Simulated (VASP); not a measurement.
## A VASP study of Sn4Pd (PBE + D3(BJ)): structure first, properties next

Aim: relax Sn4Pd with PBE + D3(BJ), compute its properties on that cell and hold them against experiment. The steps: first try, relaxing cell and atoms (PBE + D3(BJ)), density, ELF and potential (PBE + D3(BJ)), bands along the symmetry lines (PBE + D3(BJ)), density of states (PBE + D3(BJ)), vibrations at Γ (PBE + D3(BJ)), core levels (PBE + D3(BJ)) and band structure (PBE + D3(BJ) + SOC). The start is a cell from a database of measured crystal structures.

Program: VASP 6.6.1. Level of theory: PBE with D3(BJ); plane waves and PAW (Sn_d, Pd), in the first sound run; inputs show where later runs differ. Results are calculated unless marked as measured.

The experiments to compare with:

For PdSn4, orthorhombic Aea2 (crushed self-flux grown crystal), “Weak Antilocalization and topological edge states in PdSn4” (2023, arxiv:2303.14912) gives, by powder XRD, Rietveld refinement: lattice constant a (a in Aea2 setting) 6.393 ± 0.007 Å [Poor Rietveld fit (Rwp 21.6); space group differs from the reported Ccce, whose …]; lattice constant b (b in Aea2 setting) 6.434 ± 0.007 Å [Poor Rietveld fit (Rwp 21.6); space group differs from the reported Ccce, whose …]; lattice constant c (c in Aea2 setting (growth axis)) 11.449 ± 0.001 Å [Poor Rietveld fit (Rwp 21.6); space group differs from the reported Ccce, where the long …].

## (1) The starting structure

Symmetry: Aea2, No. 41, orthorhombic system. The conventional cell has a = 6.389 Å, b = 6.441 Å, c = 11.446 Å, α = 90.00°, β = 90.00°, γ = 90.00°. Nearest to Sn lie 2 Pd at 2.81 Å and 2 Sn at 3.01 to 3.10 Å. Sn has 2 Pd at 2.75 to 2.79 Å and 2 Sn at 3.01 to 3.05 Å nearest. Nearest to Pd lie 8 Sn at 2.75 to 2.81 Å. Farther neighbours are not listed.

Coordinates:

```cif
data_structure
_symmetry_space_group_name_H-M 'P 1'
_symmetry_Int_Tables_number 1
_cell_length_a 6.3888
_cell_length_b 6.5671
_cell_length_c 6.5671
_cell_angle_alpha 58.738
_cell_angle_beta 90.000
_cell_angle_gamma 90.000
_cell_volume 235.53
loop_
_atom_site_label
_atom_site_type_symbol
_atom_site_fract_x
_atom_site_fract_y
_atom_site_fract_z
_atom_site_occupancy
Sn1 Sn 0.17020 0.45920 0.80300 1
Sn2 Sn 0.82980 0.80300 0.45920 1
Sn3 Sn 0.32980 0.95920 0.30300 1
Sn4 Sn 0.67020 0.30300 0.95920 1
Sn5 Sn 0.33030 0.04380 0.71140 1
Sn6 Sn 0.66970 0.71140 0.04380 1
Sn7 Sn 0.16970 0.54380 0.21140 1
Sn8 Sn 0.83030 0.21140 0.54380 1
Pd9 Pd 0.00000 0.00000 0.00000 1
Pd10 Pd 0.50000 0.50000 0.50000 1
```

## (2) First try

This run is made with a changed input; what comes of it follows.

INCAR

```
SYSTEM = Sn4Pd
PREC = Accurate
ENCUT = 45
EDIFF = 1E-06
NELM = 70
ISMEAR = 1
SIGMA = 0.2
LREAL = .FALSE.
ALGO = Normal
GGA = PE
IVDW = 12
NBANDS = 81
LASPH = .TRUE.
LORBIT = 11
LWAVE = .FALSE.
LCHARG = .FALSE.
KPAR = 4
NCORE = 2
IBRION = 2
NSW = 30
ISIF = 3
EDIFFG = -0.01
```

POSCAR

```
Sn4Pd
1.0
    6.3888000000      0.0000000000      0.0000000000
    0.0000000000      3.2207500000      5.7231000000
    0.0000000000     -3.2207500000      5.7231000000
Sn Pd
8 2
Direct
    0.1702000000      0.4592000000      0.8030000000
    0.8298000000      0.8030000000      0.4592000000
    0.3298000000      0.9592000000      0.3030000000
    0.6702000000      0.3030000000      0.9592000000
    0.3303000000      0.0438000000      0.7114000000
    0.6697000000      0.7114000000      0.0438000000
    0.1697000000      0.5438000000      0.2114000000
    0.8303000000      0.2114000000      0.5438000000
    0.0000000000      0.0000000000      0.0000000000
    0.5000000000      0.5000000000      0.5000000000
```

KPOINTS

```
Automatic mesh
0
Gamma
3 4 4
0 0 0
```

Potentials, in the order of the species: Sn_d and Pd (PBE family, release 64).

Launch:

```bash
mpirun -np 8 vasp_std
```

What it wrote:

```text
[banner, memory and clock lines left out]
running    8 mpi-ranks, on    1 nodes
[...]
LDA part: xc-table for (Slater+PW92), standard interpolation
 POSCAR, INCAR and KPOINTS ok, starting setup
[...]
entering main loop
       N       E                     dE             d eps       ncg     rms          rms(c)
DAV:   1     0.168682321069E+04    0.16868E+04   -0.50458E+03  2348   0.167E+02
DAV:   2     0.159091677404E+04   -0.95906E+02   -0.92433E+02  2509   0.553E+01
DAV:   3     0.158861437805E+04   -0.23024E+01   -0.22801E+01  2576   0.814E+00
DAV:   4     0.158860148444E+04   -0.12894E-01   -0.12868E-01  2472   0.370E-01
[...]
DAV:  15     0.479376227620E+04    0.41882E-04   -0.30780E-05  2568   0.156E-02    0.369E-02
DAV:  16     0.479376228030E+04    0.41037E-05   -0.31166E-06  1928   0.557E-03    0.147E-02
DAV:  17     0.479376228049E+04    0.18915E-06   -0.28297E-07  1352   0.141E-03
   1 F= 0.47893596E+04 E0= 0.47893679E+04  d E =0.478936E+04
[...]
|                                                                             |
|     EEEEEEE  RRRRRR   RRRRRR   OOOOOOO  RRRRRR      ###     ###     ###     |
|     E        R     R  R     R  O     O  R     R     ###     ###     ###     |
|     E        R     R  R     R  O     O  R     R     ###     ###     ###     |
|     EEEEE    RRRRRR   RRRRRR   O     O  RRRRRR       #       #       #      |
|     E        R   R    R   R    O     O  R   R                               |
|     E        R    R   R    R   O     O  R    R      ###     ###     ###     |
|     EEEEEEE  R     R  R     R  OOOOOOO  R     R     ###     ###     ###     |
|                                                                             |
|     Orbital orthonormalization failed in the inversion of matrix            |
|     LAPACK: Routine ZPOTRF failed! kpoint: 1 spin: 1                        |
|                                                                             |
|     Possible solutions for this issue are:                                  |
|     - Please check whether the atoms are too close to each other.           |
|     - Decreasing POTIM might help during relaxations or MDs.                |
|     - Deleting CHGCAR or WAVECAR if incompatible with the structure.        |
|     - Try calculating without symmetrizing (ISYM = 0 or ISYM = -1).         |
|     - As last resort: using a different PAW for some of the atoms.          |
|                                                                             |
|       ---->  I REFUSE TO CONTINUE WITH THIS SICK JOB ... BYE!!! <----       |
|                                                                             |

1
1
1
1
1
1
1
1
```

Wall time 9.4 s (8 MPI ranks of Intel Xeon 6975P-C (Granite Rapids), shared host).

Lines that name or quote the potential files are left out of all logs, and their timing lines are given in words.

The run ended with an error.

VASP's message: “Orbital orthonormalization failed in the inversion of matrix LAPACK: Routine ZPOTRF failed! kpoint: 1 spin: 1”. No number of this run is used.

The fault in the input: cutoff typed in rydberg (ENCUT = 45). ENCUT is in eV: 1 Ry is 13.6 eV.

## (3) Relaxing cell and atoms (PBE + D3(BJ))

Properties are meant for the cell that this level of theory prefers, so cell and atoms are relaxed first (ISIF = 3) until forces and stress are small; EDIFFG sets the threshold.

INCAR, as its differences from that of step 2:

```diff
@@ -2,5 +2,5 @@
 PREC = Accurate
-ENCUT = 45
+ENCUT = 400
 EDIFF = 1E-06
-NELM = 70
+NELM = 100
 ISMEAR = 1
@@ -19,3 +19,3 @@
 IBRION = 2
-NSW = 30
+NSW = 60
 ISIF = 3
```

POSCAR is that of step 2.

KPOINTS is that of step 2.

Launch:

```bash
mpirun -np 8 vasp_std
```

What it wrote:

```text
[... set-up lines as in an earlier step ...]
 entering main loop
       N       E                     dE             d eps       ncg     rms          rms(c)
DAV:   1     0.160323646324E+04    0.16032E+04   -0.51138E+04  2444   0.225E+03
DAV:   2     0.251223389290E+03   -0.13520E+04   -0.13141E+04  2268   0.694E+02
DAV:   3    -0.227213568607E+02   -0.27394E+03   -0.26386E+03  2376   0.232E+02
DAV:   4    -0.433897117131E+02   -0.20668E+02   -0.20205E+02  2631   0.684E+01
DAV:   5    -0.440384475633E+02   -0.64874E+00   -0.64717E+00  2584   0.126E+01    0.936E+00
DAV:   6    -0.436468502704E+02    0.39160E+00   -0.16112E+00  2912   0.665E+00    0.458E+00
DAV:   7    -0.435294574341E+02    0.11739E+00   -0.48676E-01  2592   0.473E+00    0.286E+00
DAV:   8    -0.434744904910E+02    0.54967E-01   -0.20518E-01  2480   0.231E+00    0.397E-01
DAV:   9    -0.434735426770E+02    0.94781E-03   -0.26801E-02  2952   0.105E+00    0.265E-01
DAV:  10    -0.434732143460E+02    0.32833E-03   -0.51026E-03  2944   0.593E-01    0.501E-02
DAV:  11    -0.434732033610E+02    0.10985E-04   -0.44189E-04  3056   0.181E-01    0.350E-02
DAV:  12    -0.434732038532E+02   -0.49220E-06   -0.58780E-05  2712   0.547E-02    0.102E-02
DAV:  13    -0.434732064540E+02   -0.26008E-05   -0.10488E-05  2520   0.249E-02    0.549E-03
DAV:  14    -0.434732045859E+02    0.18681E-05   -0.14546E-06  1576   0.790E-03    0.163E-03
DAV:  15    -0.434732042502E+02    0.33566E-06   -0.34167E-07  1376   0.421E-03
   1 F= -.47875910E+02 E0= -.47876951E+02  d E =-.478759E+02
 curvature:   0.00 expect dE= 0.000E+00 dE for cont linesearch  0.000E+00
 trial: gam= 0.00000 g(F)=  0.126E-01 g(S)=  0.378E-01 ort = 0.000E+00 (trialstep = 0.100E+01)
 search vector abs. value=  0.504E-01
 bond charge predicted
       N       E                     dE             d eps       ncg     rms          rms(c)
DAV:   1    -0.441455086692E+02   -0.67230E+00   -0.16088E+01  2748   0.291E+01    0.469E+00
DAV:   2    -0.437242933455E+02    0.42122E+00   -0.18692E+00  2587   0.106E+01    0.242E+00
DAV:   3    -0.436165550894E+02    0.10774E+00   -0.29832E-01  2570   0.395E+00    0.117E+00
DAV:   4    -0.435771526638E+02    0.39402E-01   -0.10624E-01  2812   0.232E+00    0.283E-01
DAV:   5    -0.435759834712E+02    0.11692E-02   -0.16295E-02  2471   0.793E-01    0.149E-01
DAV:   6    -0.435756128609E+02    0.37061E-03   -0.12133E-03  2575   0.193E-01    0.618E-02
DAV:   7    -0.435755856904E+02    0.27170E-04   -0.17785E-04  2629   0.662E-02    0.251E-02
DAV:   8    -0.435755816223E+02    0.40681E-05   -0.25472E-05  2624   0.435E-02    0.583E-03
DAV:   9    -0.435755828673E+02   -0.12450E-05   -0.49524E-06  1901   0.176E-02    0.249E-03
DAV:  10    -0.435755828385E+02    0.28751E-07   -0.46243E-07  1311   0.707E-03
   2 F= -.47895830E+02 E0= -.47896739E+02  d E =-.199199E-01
[... from here on, the cycles between the ionic steps are left out ...]
   3 F= -.47896636E+02 E0= -.47897497E+02  d E =-.207260E-01
   4 F= -.47905501E+02 E0= -.47906945E+02  d E =-.886498E-02
   5 F= -.47907063E+02 E0= -.47909023E+02  d E =-.104274E-01
   6 F= -.47909580E+02 E0= -.47911455E+02  d E =-.251727E-02
   7 F= -.47910195E+02 E0= -.47911999E+02  d E =-.313150E-02
   8 F= -.47910940E+02 E0= -.47912651E+02  d E =-.745653E-03
   9 F= -.47911338E+02 E0= -.47912945E+02  d E =-.114323E-02
  10 F= -.47911382E+02 E0= -.47912942E+02  d E =-.118745E-02
  11 F= -.47911686E+02 E0= -.47913232E+02  d E =-.303615E-03
  12 F= -.47911694E+02 E0= -.47913243E+02  d E =-.311669E-03
 curvature:  -1.03 expect dE=-0.181E-03 dE for cont linesearch -0.636E-08
 trial: gam= 0.36656 g(F)=  0.339E-04 g(S)=  0.142E-03 ort =-0.265E-05 (trialstep = 0.118E+01)
 search vector abs. value=  0.326E-03
 bond charge predicted
       N       E                     dE             d eps       ncg     rms          rms(c)
DAV:   1    -0.435427343696E+02   -0.22994E-02   -0.95019E-02  2790   0.120E+00    0.165E-01
DAV:   2    -0.435425396932E+02    0.19468E-03   -0.43203E-03  3004   0.507E-01    0.929E-02
DAV:   3    -0.435423560953E+02    0.18360E-03   -0.44538E-04  2885   0.163E-01    0.533E-02
DAV:   4    -0.435422843906E+02    0.71705E-04   -0.18683E-04  2622   0.936E-02    0.142E-02
DAV:   5    -0.435422833259E+02    0.10647E-05   -0.68898E-05  2520   0.537E-02    0.679E-03
DAV:   6    -0.435422822279E+02    0.10980E-05   -0.24190E-06  1649   0.136E-02    0.347E-03
DAV:   7    -0.435422817713E+02    0.45658E-06   -0.57775E-07  1289   0.104E-02
  13 F= -.47911816E+02 E0= -.47913376E+02  d E =-.122068E-03
 trial-energy change:   -0.000122  1 .order   -0.000128   -0.000207   -0.000050
 step:   1.7624(harm=  1.5587)  dis= 0.00181  next Energy=   -47.911827 (dE=-0.134E-03)
 reached required accuracy - stopping structural energy minimisation
```

The job ended after 2.1 min (8 MPI ranks; peak memory 2.2 GiB; 16 min of CPU time).

Parts of OUTCAR (step 3):

```text
ion  position               nearest neighbor table
   1  0.170  0.459  0.803-   9 2.81  10 2.81   7 3.01   2 3.10   5 3.25   4 3.35   4 3.35   3 3.38
                             3 3.38   8 3.62   7 3.63   5 3.71
   2  0.830  0.803  0.459-   9 2.81  10 2.81   8 3.01   1 3.10   6 3.25   3 3.35   3 3.35   4 3.38
                             4 3.38   7 3.62   8 3.63   6 3.71
   3  0.330  0.959  0.303-  10 2.81   9 2.81   5 3.01   4 3.10   7 3.25   2 3.35   2 3.35   1 3.38
                             1 3.38   6 3.62   5 3.63   7 3.71
   4  0.670  0.303  0.959-  10 2.81   9 2.81   6 3.01   3 3.10   8 3.25   1 3.35   1 3.35   2 3.38
                             2 3.38   5 3.62   6 3.63   8 3.71
   5  0.330  0.044  0.711-   9 2.75  10 2.79   3 3.01   6 3.05   1 3.25   8 3.37   8 3.37   7 3.38
                             7 3.38   4 3.62   3 3.63   1 3.71
   6  0.670  0.711  0.044-   9 2.75  10 2.79   4 3.01   5 3.05   2 3.25   7 3.37   7 3.37   8 3.38
                             8 3.38   3 3.62   4 3.63   2 3.71
   7  0.170  0.544  0.211-  10 2.75   9 2.79   1 3.01   8 3.05   3 3.25   6 3.37   6 3.37   5 3.38
                             5 3.38   2 3.62   1 3.63   3 3.71
   8  0.830  0.211  0.544-  10 2.75   9 2.79   2 3.01   7 3.05   4 3.25   5 3.37   5 3.37   6 3.38
                             6 3.38   1 3.62   2 3.63   4 3.71
   9  0.000  0.000  0.000-   5 2.75   6 2.75   7 2.79   8 2.79   1 2.81   2 2.81   3 2.81   4 2.81

  LATTYP: Found a base centered orthorhombic cell.
 ALAT       =     6.4415000000
 B/A-ratio  =     1.7769463634
 C/A-ratio  =     0.9918186758

 Subroutine GETGRP returns: Found  4 space group operations
 (whereof  2 operations were pure point group operations)

The static configuration has the point symmetry C_2 .
 The point group associated with its full space group is C_2v.

 Found     14 irreducible k-points:

   k-points           NKPTS =     14   k-points in BZ     NKDIM =     14   number of bands    NBANDS=     81

   dimension x,y,z NGX =    42 NGY =   48 NGZ =   48
   dimension x,y,z NGXF=    84 NGYF=   96 NGZF=   96

   ENCUT  =  400.0 eV  29.40 Ry    5.42 a.u.  10.42 10.71 10.71*2*pi/ulx,y,z

   NELECT =     132.0000    total number of electrons

 k-points in reciprocal lattice and weights: Automatic mesh
   0.00000000  0.00000000  0.00000000       0.021
   0.33333333  0.00000000  0.00000000       0.042
   0.00000000  0.25000000  0.00000000       0.083
   0.33333333  0.25000000  0.00000000       0.167
   0.00000000  0.50000000  0.00000000       0.042
   0.33333333  0.50000000  0.00000000       0.083
   0.00000000  0.25000000  0.25000000       0.042
   0.33333333  0.25000000  0.25000000       0.083
   0.00000000  0.50000000  0.25000000       0.083
[...]
0.00000000  0.50000000  0.50000000       0.021
   0.33333333  0.50000000  0.50000000       0.042

 Edisp (eV)   -4.37126

 average (electrostatic) potential at core
       1 -98.2704       2 -98.2704       3 -98.2704       4 -98.2704       5 -98.2698
       6 -98.2698       7 -98.2698       8 -98.2698       9 -72.4435      10 -72.4435

 E-fermi :   8.8251

 k-point     1 :       0.0000    0.0000    0.0000
  band No.  band energies     occupation
    ...
     65       7.9541      2.00000
     66       8.3792      2.00711
     67       8.5976      2.06829
     68       8.6733      1.95766
     69       8.7679      1.46321
     70       9.0971     -0.06628
     71       9.7940     -0.00000
     72      12.0358     -0.00000
     73      12.4419     -0.00000
     74      13.2382      0.00000
    ...

 k-point     2 :       0.3333    0.0000    0.0000
  band No.  band energies     occupation
    ...
     61       6.0673      2.00000
     62       6.3360      2.00000
     63       6.3978      2.00000
     64       6.5497      2.00000
     65       6.7297      2.00000
     66       9.3465     -0.00142
     67       9.8690     -0.00000
     68      10.1535     -0.00000
     69      10.5048     -0.00000
     70      11.2366     -0.00000
    ...

 k-point     3 :       0.0000    0.2500    0.0000
  band No.  band energies     occupation
    ...
     63       6.7544      2.00000
     64       7.3220      2.00000
     65       7.5412      2.00000
     66       8.5594      2.06803
     67       8.8462      0.82278
     68       9.3530     -0.00122
     69       9.8822     -0.00000
     70       9.9816     -0.00000
     71      10.6386     -0.00000
     72      10.9533     -0.00000
    ...

 Edisp (eV)   -4.36953

  Total       0.01881     0.03772     0.02145     0.00000     0.00000     0.00000
  in kB       0.12696     0.25464     0.14480     0.00000     0.00000     0.00000
  external pressure =        0.18 kB  Pullay stress =        0.00 kB

  energy-cutoff  :      400.00
  volume of cell :      237.36
      direct lattice vectors                 reciprocal lattice vectors
     6.335141182  0.000000000  0.000000000     0.157849679  0.000000000  0.000000000
     0.000000000  3.237817623  5.785849882     0.000000000  0.154425004  0.086417728
     0.000000000 -3.237817623  5.785849882     0.000000000 -0.154425004  0.086417728

 POSITION                                       TOTAL-FORCE (eV/Angst)
 -----------------------------------------------------------------------------------
      1.07547     -1.10011      7.30696        -0.004909      0.006019      0.002045
      5.25968      1.10011      7.30696         0.004909     -0.006019      0.002045
      2.09211      2.13770      7.30696         0.004909      0.006019      0.002045
      4.24304     -2.13770      7.30696        -0.004909     -0.006019      0.002045
      2.09367     -2.13963      4.34605         0.002015     -0.002306     -0.004753
      4.24147      2.13963      4.34605        -0.002015      0.002306     -0.004753
      1.07390      1.09819      4.34605        -0.002015     -0.002306     -0.004753
      5.26124     -1.09819      4.34605         0.002015      0.002306     -0.004753
      0.00000      0.00000      0.03871        -0.000000      0.000000      0.005416
      3.16757      0.00000      5.82456        -0.000000      0.000000      0.005416
 -----------------------------------------------------------------------------------
    total drift:                                0.000000      0.000000     -0.001204

  FREE ENERGIE OF THE ION-ELECTRON SYSTEM (eV)
  ---------------------------------------------------
  free  energy   TOTEN  =       -47.9118158186 eV

  energy  without entropy=      -47.9164963495  energy(sigma->0) =      -47.91337600

 reached required accuracy - stopping structural energy minimisation

 total charge
# of ion       s       p       d       tot
------------------------------------------
    1        1.236   1.000   9.991  12.227
    2        1.236   1.000   9.991  12.227
    3        1.236   1.000   9.991  12.227
    4        1.236   1.000   9.991  12.227
    5        1.235   1.001   9.992  12.228
    6        1.235   1.001   9.992  12.228
    7        1.235   1.001   9.992  12.228
    8        1.235   1.001   9.992  12.228
    9        0.489   0.521   8.569   9.578
   10        0.489   0.521   8.569   9.578
--------------------------------------------------
tot         10.863   9.045  97.070 116.977

[... 3 further parts left out ...]
```

CONTCAR:

```
Sn4Pd
   1.00000000000000
     6.3351411819421415    0.0000000000000000    0.0000000000000000
     0.0000000000000000    3.2378176227364421    5.7858498818347330
     0.0000000000000000   -3.2378176227364421    5.7858498818347330
  Sn              Pd
     8     2
Direct
     0.1697618862715802    0.4615663626255941    0.8013362475123583
     0.8302381137284197    0.8013362475123583    0.4615663626255941
     0.3302381137284198    0.9615663626255941    0.3013362475123583
     0.6697618862715803    0.3013362475123583    0.9615663626255941
     0.3304856626044524    0.0451631104387965    0.7059886422484459
     0.6695143373955477    0.7059886422484459    0.0451631104387965
     0.1695143373955477    0.5451631104387965    0.2059886422484458
     0.8304856626044523    0.2059886422484458    0.5451631104387965
     0.0000000000000000    0.0033456371748000    0.0033456371748000
     0.5000000000000000    0.5033456371748001    0.5033456371748001
```

The k-mesh is coarse for a metal. Dispersion corrections of this kind ignore metallic screening and tend to overbind metals. The run keeps the 4 symmetry operations of its start, so it cannot find a distortion of lower symmetry.

(Continued in part 2 of 6.)

[Lines on the potential files, build, host, timing and source positions are cut from VASP's logs without a mark.]

[Logs are printed without paths, hosts, clocks, repeated set-up lines and the standing remarks that a program may print on its own settings, such as how far it seeks lower states.]

[Hosts, paths, dates, database ids (printed as entryN), source tags and the programs' standing remarks are cut or masked in the printed files.]

[A measured line is paired with the nearest computed mode of its activity, which favours agreement.]

[In band tables of VASP the shares of atoms and orbitals are scaled to a sum of 1 inside the atoms' spheres.]
